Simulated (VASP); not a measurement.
# Moments of MnSe at several levels of theory

How much do the magnetic moments of MnSe depend on the functional? The starting structure is a measured crystal structure from the Crystallography Open Database. The reference starts from antiferromagnetic moments, in one pattern that fits into this cell.

Program: VASP 6.6.1. Level of theory: Kohn-Sham DFT with plane waves and PAW; PBEsol, LDA, PBE, r2SCAN and PBEsol + spin-orbit coupling. Results are calculated unless marked as measured.

The database entry behind the starting cell differs from later determinations by our own check (about 0.4 % short), so it need not match the best structure at ambient conditions.

## Step 1: Starting point

It takes space group Fm-3m (No. 225, cubic). The conventional cell has a = 5.440 Å, b = 5.440 Å, c = 5.440 Å, α = 90.00°, β = 90.00°, γ = 90.00°. Nearest to Se lie 6 Mn at 2.72 Å. Mn has 6 Se at 2.72 Å nearest. Farther neighbours and most contacts between anions are not listed.

Coordinates:

```cif
data_structure
_symmetry_space_group_name_H-M 'P 1'
_symmetry_Int_Tables_number 1
_cell_length_a 3.8467
_cell_length_b 3.8467
_cell_length_c 7.6933
_cell_angle_alpha 60.000
_cell_angle_beta 60.000
_cell_angle_gamma 60.000
_cell_volume 80.49
loop_
_atom_site_label
_atom_site_type_symbol
_atom_site_fract_x
_atom_site_fract_y
_atom_site_fract_z
_atom_site_occupancy
Se1 Se 0.50000 0.50000 0.25000 1
Se2 Se 0.50000 0.50000 0.75000 1
Mn3 Mn 0.00000 0.00000 0.00000 1
Mn4 Mn 0.00000 0.00000 0.50000 1
```

## Step 2: Run with PBEsol

PBEsol restores the gradient expansion of exchange and is tuned for the cells of solids.

The input, INCAR:

```
SYSTEM = MnSe
PREC = Accurate
ENCUT = 400
EDIFF = 1E-07
NELM = 200
ISMEAR = 0
SIGMA = 0.05
LREAL = .FALSE.
ALGO = Normal
GGA = PS
NBANDS = 27
ISPIN = 2
MAGMOM = 0 0 4.8 -4.8
LMAXMIX = 4
LORBIT = 11
LWAVE = .FALSE.
LCHARG = .FALSE.
KPAR = 8
LASPH = .TRUE.
```

The input, POSCAR:

```
MnSe
1.0
    0.0000000000      2.7200000000      2.7200000000
    2.7200000000      0.0000000000      2.7200000000
    5.4400000000      5.4400000000      0.0000000000
Se Mn
2 2
Direct
    0.5000000000      0.5000000000      0.2500000000
    0.5000000000      0.5000000000      0.7500000000
    0.0000000000      0.0000000000      0.0000000000
    0.0000000000      0.0000000000      0.5000000000
```

The input, KPOINTS:

```
Automatic mesh
0
Gamma
12 12 12
0 0 0
```

The projector-augmented-wave data sets are Se and Mn_pv (PBE family, release 64).

On the command line:

```console
$ mpirun -np 8 vasp_std
```

What it wrote:

```text
[banner, memory and clock lines left out]
running    8 mpi-ranks, on    1 nodes
 distrk:  each k-point on    1 cores,    8 groups
 distr:  one band on    1 cores,    1 groups

 POSCAR found type information on POSCAR SeMn
 POSCAR found :  2 types and       4 ions
|                                                                             |
|           W    W    AA    RRRRR   N    N  II  N    N   GGGG   !!!           |
|           W    W   A  A   R    R  NN   N  II  NN   N  G    G  !!!           |
|           W    W  A    A  R    R  N N  N  II  N N  N  G       !!!           |
|           W WW W  AAAAAA  RRRRR   N  N N  II  N  N N  G  GGG   !            |
|           WW  WW  A    A  R   R   N   NN  II  N   NN  G    G                |
|           W    W  A    A  R    R  N    N  II  N    N   GGGG   !!!           |
|                                                                             |
|     For optimal performance we recommend to set                             |
|       NCORE = 2 up to number-of-cores-per-socket                            |
|     NCORE specifies how many cores store one orbital (NPAR=cpu/NCORE).      |
|     This setting can greatly improve the performance of VASP for DFT.       |
|     The default, NCORE=1 might be grossly inefficient on modern             |
|     multi-core architectures or massively parallel machines. Do your        |
|     Unfortunately you need to use the default for GW and RPA                |
|     calculations (for HF NCORE is supported but not extensively tested      |
|     yet).                                                                   |
|                                                                             |

|                                                                             |
|               ----> ADVICE to this user running VASP <----                  |
|                                                                             |
|     You enforced a specific xc type in the INCAR file but a different       |
|     [... a line on the potential file left out ...]
|     I HOPE YOU KNOW WHAT YOU ARE DOING!                                     |
|                                                                             |

 LDA part: xc-table for (Slater+PW92), standard interpolation
 POSCAR, INCAR and KPOINTS ok, starting setup
 FFT: planning ... GRIDC
 FFT: planning ... GRID_SOFT
 FFT: planning ... GRID
 WAVECAR not read
 entering main loop
       N       E                     dE             d eps       ncg     rms          rms(c)
DAV:   1     0.314103111859E+03    0.31410E+03   -0.18355E+04 23212   0.122E+03
DAV:   2    -0.641991311934E+01   -0.32052E+03   -0.30980E+03 20798   0.361E+02
DAV:   3    -0.295430222512E+02   -0.23123E+02   -0.22690E+02 24223   0.100E+02
DAV:   4    -0.301329031902E+02   -0.58988E+00   -0.58810E+00 23329   0.155E+01
DAV:   5    -0.301402369385E+02   -0.73337E-02   -0.73324E-02 23500   0.208E+00    0.127E+01
DAV:   6    -0.280589105169E+02    0.20813E+01   -0.14784E+01 24067   0.371E+01    0.112E+01
DAV:   7    -0.281800535384E+02   -0.12114E+00   -0.17836E+00 21385   0.132E+01    0.641E+00
DAV:   8    -0.281852293870E+02   -0.51758E-02   -0.13054E-01 24146   0.257E+00    0.348E+00
DAV:   9    -0.281727101184E+02    0.12519E-01   -0.26956E-02 22364   0.165E+00    0.388E-01
DAV:  10    -0.281752883983E+02   -0.25783E-02   -0.64725E-03 21627   0.677E-01    0.193E-01
DAV:  11    -0.281754416006E+02   -0.15320E-03   -0.32560E-04 22420   0.124E-01    0.867E-02
DAV:  12    -0.281754850809E+02   -0.43480E-04   -0.68248E-05 22011   0.484E-02    0.517E-02
DAV:  13    -0.281755020366E+02   -0.16956E-04   -0.38532E-05 21378   0.323E-02    0.169E-02
DAV:  14    -0.281755012861E+02    0.75047E-06   -0.48382E-06 22073   0.119E-02    0.872E-03
DAV:  15    -0.281755011737E+02    0.11242E-06   -0.10528E-06 21978   0.688E-03    0.159E-03
DAV:  16    -0.281755010792E+02    0.94554E-07   -0.57274E-08 11736   0.244E-03
   1 F= -.28175501E+02 E0= -.28175501E+02  d E =-.308547E-17  mag=     0.0000
```

Wall time 3.5 min (8 MPI ranks of AMD EPYC 7R43, shared host); peak memory 4 GiB; 28 min of CPU time.

Lines that name or quote the potential files are left out of all logs, and their timing lines are given in words.

Parts of OUTCAR (step 2):

```text
ion  position               nearest neighbor table
   1  0.500  0.500  0.250-   3 2.72   3 2.72   4 2.72   3 2.72   4 2.72   4 2.72
   2  0.500  0.500  0.750-   4 2.72   3 2.72   4 2.72   3 2.72   4 2.72   3 2.72
   3  0.000  0.000  0.000-   2 2.72   1 2.72   2 2.72   1 2.72   2 2.72   1 2.72
   4  0.000  0.000  0.500-   1 2.72   1 2.72   2 2.72   1 2.72   2 2.72   2 2.72

  LATTYP: Found a trigonal (rhomboedric) cell.
 ALAT       =     6.6626121004
 COS(alpha) =     0.8333333333

 Subroutine GETGRP returns: Found 12 space group operations
 (whereof 12 operations were pure point group operations)

The static configuration has the point symmetry D_3d.

 Found    189 irreducible k-points:

   k-points           NKPTS =    189   k-points in BZ     NKDIM =    189   number of bands    NBANDS=     27

   dimension x,y,z NGX =    28 NGY =   28 NGZ =   50
   dimension x,y,z NGXF=    56 NGYF=   56 NGZF=  100

   ENCUT  =  400.0 eV  29.40 Ry    5.42 a.u.   6.27  6.27 12.55*2*pi/ulx,y,z

   NELECT =      38.0000    total number of electrons

 k-points in reciprocal lattice and weights: Automatic mesh
   0.00000000  0.00000000  0.00000000       0.001
   0.08333333  0.00000000  0.00000000       0.003
   0.16666667  0.00000000  0.00000000       0.003
   0.25000000  0.00000000  0.00000000       0.003
   0.33333333  0.00000000  0.00000000       0.003
   0.41666667  0.00000000  0.00000000       0.003
   0.50000000  0.00000000  0.00000000       0.002
   0.08333333  0.08333333  0.00000000       0.003
   0.16666667  0.08333333  0.00000000       0.007
[...]
0.00000000  0.00000000  0.50000000       0.001
   0.50000000  0.00000000  0.50000000       0.002

 average (electrostatic) potential at core
       1 -52.8800       2 -52.8800       3 -69.3920       4 -69.3920

 E-fermi :   5.5645

 spin component 1
 k-point     1 :       0.0000    0.0000    0.0000
  band No.  band energies     occupation
    ...
     15       4.0267      1.00000
     16       4.0267      1.00000
     17       4.2104      1.00000
     18       4.2104      1.00000
     19       4.2157      1.00000
     20       6.2695      0.00000
     21       6.2695      0.00000
     22       6.3345      0.00000
     23       7.0324      0.00000
     24       7.7594      0.00000
    ...

 k-point     2 :       0.0833    0.0000    0.0000
  band No.  band energies     occupation
    ...
     15       3.5016      1.00000
     16       3.7021      1.00000
     17       3.7128      1.00000
     18       4.5133      1.00000
     19       4.5691      1.00000
     20       6.2541      0.00000
     21       6.3449      0.00000
     22       6.3550      0.00000
     23       7.3576      0.00000
     24       7.5227      0.00000
    ...

 k-point     3 :       0.1667    0.0000    0.0000
  band No.  band energies     occupation
    ...
     15       2.7744      1.00000
     16       3.1740      1.00000
     17       3.3813      1.00000
     18       4.7378      1.00000
     19       4.7857      1.00000
     20       6.1621      0.00000
     21       6.4348      0.00000
     22       6.5406      0.00000
     23       7.1244      0.00000
     24       7.1389      0.00000
    ...

 k-point     4 :       0.2500    0.0000    0.0000
  band No.  band energies     occupation
    ...
     15       2.5255      1.00000
     16       2.9351      1.00000
     17       3.1662      1.00000
     18       4.7150      1.00000
     19       4.7911      1.00000
     20       6.0524      0.00000
     21       6.5218      0.00000
     22       6.6421      0.00000
     23       7.1226      0.00000
     24       7.2226      0.00000
    ...

 k-point     5 :       0.3333    0.0000    0.0000
  band No.  band energies     occupation
    ...
     15       2.5032      1.00000
     16       2.8652      1.00000
     17       3.0051      1.00000
     18       4.5101      1.00000
     19       4.6983      1.00000
     20       5.9662      0.00000
     21       6.6172      0.00000
     22       6.6571      0.00000
     23       7.3995      0.00000
     24       7.4426      0.00000
    ...

 k-point     6 :       0.4167    0.0000    0.0000
  band No.  band energies     occupation
    ...
     15       2.4851      1.00000
     16       2.8295      1.00000
     17       2.8403      1.00000
     18       4.3070      1.00000
     19       4.6052      1.00000
     20       5.9008      0.00000
     21       6.6797      0.00000
     22       6.7175      0.00000
     23       6.8624      0.00000
     24       7.7468      0.00000
    ...

  Total       -2.7929759     -2.7929759     -2.7929759     -0.0438788      0.0438788      0.0438788
  in kB      -55.5918427    -55.5918427    -55.5918427     -0.8733700      0.8733700      0.8733700
  external PRESSURE =     -55.5918427 kB  Pullay stress =       0.0000000 kB

  energy-cutoff  :      400.00
  volume of cell :       80.49
      direct lattice vectors                 reciprocal lattice vectors
     0.000000000  2.720000000  2.720000000    -0.183823529  0.183823529  0.183823529
     2.720000000  0.000000000  2.720000000     0.183823529 -0.183823529  0.183823529
     5.440000000  5.440000000  0.000000000     0.091911765  0.091911765 -0.091911765

 POSITION                                       TOTAL-FORCE (eV/Angst)
 -----------------------------------------------------------------------------------
      2.72000      2.72000      2.72000         0.000000      0.000000      0.000000
      5.44000      5.44000      2.72000        -0.000000     -0.000000     -0.000000
      0.00000      0.00000      0.00000        -0.000000     -0.000000      0.000000
      2.72000      2.72000      0.00000         0.000000      0.000000      0.000000
 -----------------------------------------------------------------------------------
    total drift:                               -0.000000      0.000000      0.000000

  FREE ENERGIE OF THE ION-ELECTRON SYSTEM (eV)
  ---------------------------------------------------
  free  energy   TOTEN  =       -28.1755010792 eV

  energy  without entropy=      -28.1755010792  energy(sigma->0) =      -28.17550108

 total charge
# of ion       s       p       d       tot
------------------------------------------
    1        1.448   2.383   0.032   3.863
    2        1.448   2.383   0.032   3.863
    3        0.218   6.151   4.951  11.319
    4        0.218   6.151   4.951  11.319
--------------------------------------------------
tot          3.330  17.069   9.966  30.365

 magnetization (x)
# of ion       s       p       d       tot
------------------------------------------
    1        0.000   0.000   0.000   0.000
    2        0.000   0.000   0.000   0.000
    3        0.020   0.016   4.142   4.178
    4       -0.020  -0.016  -4.142  -4.178
--------------------------------------------------
tot          0.000   0.000   0.000   0.000

[... 1 further part left out ...]
```

The PAW data sets were made with PBE, which is usual practice but a small mismatch for other functionals. At this level the cell is under a tension of 5.6 GPa, so at these settings it is away from equilibrium.

PBEsol: the moments inside the Mn spheres have a mean size of 4.18 μB, and the cell carries 0.00 μB, with a gap of 0.57 eV on the mesh.

## Step 3: Run with LDA

LDA, the lowest rung, knows the local density alone.

INCAR: that of step 2 with these lines changed.

```diff
@@ -9,3 +9,3 @@
 ALGO = Normal
-GGA = PS
+GGA = CA
 NBANDS = 27
```

POSCAR is that of step 2.

KPOINTS is that of step 2.

The projector-augmented-wave data sets are Se and Mn_pv (LDA family, release 64).

On the command line:

```console
$ mpirun -np 8 vasp_std
```

What it wrote:

```text
[banner, memory and clock lines left out]
running    8 mpi-ranks, on    1 nodes
[...]
[... a notice as in an earlier step ...]

 LDA part: xc-table for (Slater(with rela. corr.)+CA(PZ))
 , standard interpolation
 POSCAR, INCAR and KPOINTS ok, starting setup
[...]
entering main loop
       N       E                     dE             d eps       ncg     rms          rms(c)
DAV:   1     0.314841948958E+03    0.31484E+03   -0.18325E+04 23180   0.122E+03
DAV:   2    -0.652098172327E+01   -0.32136E+03   -0.31067E+03 20870   0.362E+02
DAV:   3    -0.297224524185E+02   -0.23201E+02   -0.22749E+02 23929   0.101E+02
DAV:   4    -0.303293318206E+02   -0.60688E+00   -0.60500E+00 23342   0.158E+01
[...]
DAV:  14    -0.283744575868E+02   -0.87120E-06   -0.34589E-06 23641   0.173E-02    0.667E-03
DAV:  15    -0.283744577908E+02   -0.20398E-06   -0.68676E-07 21152   0.704E-03    0.136E-03
DAV:  16    -0.283744578052E+02   -0.14370E-07   -0.40322E-08 11430   0.190E-03
   1 F= -.28374458E+02 E0= -.28374458E+02  d E =-.191402E-07  mag=     0.0000
```

Run time: 2.8 min. Hardware: 8 MPI ranks; peak memory 3.8 GiB; 23 min of CPU time.

Parts of OUTCAR (step 3):

```text
  Total       -4.5021064     -4.5021064     -4.5021064     -0.0199719      0.0199719      0.0199719
  in kB      -89.6106512    -89.6106512    -89.6106512     -0.3975239      0.3975239      0.3975239
  external PRESSURE =     -89.6106512 kB  Pullay stress =       0.0000000 kB

 POSITION                                       TOTAL-FORCE (eV/Angst)
 -----------------------------------------------------------------------------------
      2.72000      2.72000      2.72000         0.000000      0.000000      0.000000
      5.44000      5.44000      2.72000        -0.000000     -0.000000     -0.000000
      0.00000      0.00000      0.00000         0.000000      0.000000      0.000000
      2.72000      2.72000      0.00000        -0.000000     -0.000000      0.000000
 -----------------------------------------------------------------------------------
    total drift:                               -0.000000      0.000000      0.000000

  FREE ENERGIE OF THE ION-ELECTRON SYSTEM (eV)
  ---------------------------------------------------
  free  energy   TOTEN  =       -28.3744578052 eV

  energy  without entropy=      -28.3744577860  energy(sigma->0) =      -28.37445780

 magnetization (x)
# of ion       s       p       d       tot
------------------------------------------
    1        0.000   0.000   0.000   0.000
    2        0.000   0.000   0.000   0.000
    3        0.014   0.010   4.061   4.085
    4       -0.014  -0.010  -4.061  -4.085
--------------------------------------------------
tot         -0.000   0.000   0.000  -0.000

[... 2 parts as in an earlier step ...]

[... 1 further part left out ...]
[key lines of the parts left out:]
E-fermi :   5.4935
```

LDA: the moments inside the Mn spheres have a mean size of 4.08 μB, and the cell carries 0.00 μB, with a gap of 0.30 eV on the mesh.

## Step 4: Run with PBE

PBE, the usual starting point, adds the gradient of the density.

INCAR: that of step 3 with these lines changed.

```diff
@@ -9,3 +9,3 @@
 ALGO = Normal
-GGA = CA
+GGA = PE
 NBANDS = 27
```

POSCAR is that of step 3.

KPOINTS is that of step 3.

PAW data sets: Se and Mn_pv (PBE family, release 64).

On the command line:

```console
$ mpirun -np 8 vasp_std
```

What it wrote:

```text
[banner, memory and clock lines left out]
running    8 mpi-ranks, on    1 nodes
[...]
[... a notice as in an earlier step ...]

 LDA part: xc-table for (Slater+PW92), standard interpolation
 POSCAR, INCAR and KPOINTS ok, starting setup
[...]
entering main loop
       N       E                     dE             d eps       ncg     rms          rms(c)
DAV:   1     0.315397591063E+03    0.31540E+03   -0.18418E+04 23236   0.122E+03
DAV:   2    -0.473323715256E+01   -0.32013E+03   -0.30931E+03 20829   0.361E+02
DAV:   3    -0.277686882614E+02   -0.23035E+02   -0.22620E+02 23986   0.998E+01
DAV:   4    -0.283516823585E+02   -0.58299E+00   -0.58129E+00 23288   0.155E+01
[...]
DAV:  14    -0.265811729593E+02   -0.71160E-07   -0.71443E-06 22172   0.146E-02    0.949E-03
DAV:  15    -0.265811727091E+02    0.25026E-06   -0.83114E-07 22062   0.626E-03    0.142E-03
DAV:  16    -0.265811726559E+02    0.53194E-07   -0.69466E-08 12087   0.249E-03
   1 F= -.26581173E+02 E0= -.26581173E+02  d E =-.496699E-21  mag=     0.0000
```

Wall time 2.5 min (8 MPI ranks); peak memory 4.2 GiB; 20 min of CPU time.

OUTCAR, selected parts (step 4):

```text
  Total       -0.9590679     -0.9590679     -0.9590679     -0.0404890      0.0404890      0.0404890
  in kB      -19.0894419    -19.0894419    -19.0894419     -0.8058996      0.8058996      0.8058996
  external PRESSURE =     -19.0894419 kB  Pullay stress =       0.0000000 kB

 POSITION                                       TOTAL-FORCE (eV/Angst)
 -----------------------------------------------------------------------------------
      2.72000      2.72000      2.72000        -0.000000     -0.000000     -0.000000
      5.44000      5.44000      2.72000         0.000000      0.000000     -0.000000
      0.00000      0.00000      0.00000        -0.000000     -0.000000     -0.000000
      2.72000      2.72000      0.00000         0.000000      0.000000      0.000000
 -----------------------------------------------------------------------------------
    total drift:                               -0.000000      0.000000      0.000000

  FREE ENERGIE OF THE ION-ELECTRON SYSTEM (eV)
  ---------------------------------------------------
  free  energy   TOTEN  =       -26.5811726559 eV

  energy  without entropy=      -26.5811726559  energy(sigma->0) =      -26.58117266

 magnetization (x)
# of ion       s       p       d       tot
------------------------------------------
    1        0.000   0.000   0.000   0.000
    2        0.000   0.000   0.000   0.000
    3        0.022   0.015   4.152   4.189
    4       -0.022  -0.015  -4.152  -4.189
--------------------------------------------------
tot          0.000   0.000   0.000   0.000

[... 2 parts as in an earlier step ...]

[... 1 further part left out ...]
[key lines of the parts left out:]
E-fermi :   5.7075
```

PBE: the moments inside the Mn spheres have a mean size of 4.19 μB, and the cell carries 0.00 μB, with a gap of 0.65 eV on the mesh.

(Continued in part 2 of 2.)

[Lines on the potential files, build, host, timing and source positions are cut from VASP's logs without a mark.]

[Logs are printed without paths, hosts, clocks, repeated set-up lines and the standing remarks that a program may print on its own settings, such as how far it seeks lower states.]

[Hosts, paths, dates, database ids (printed as entryN), source tags and the programs' standing remarks are cut or masked in the printed files.]
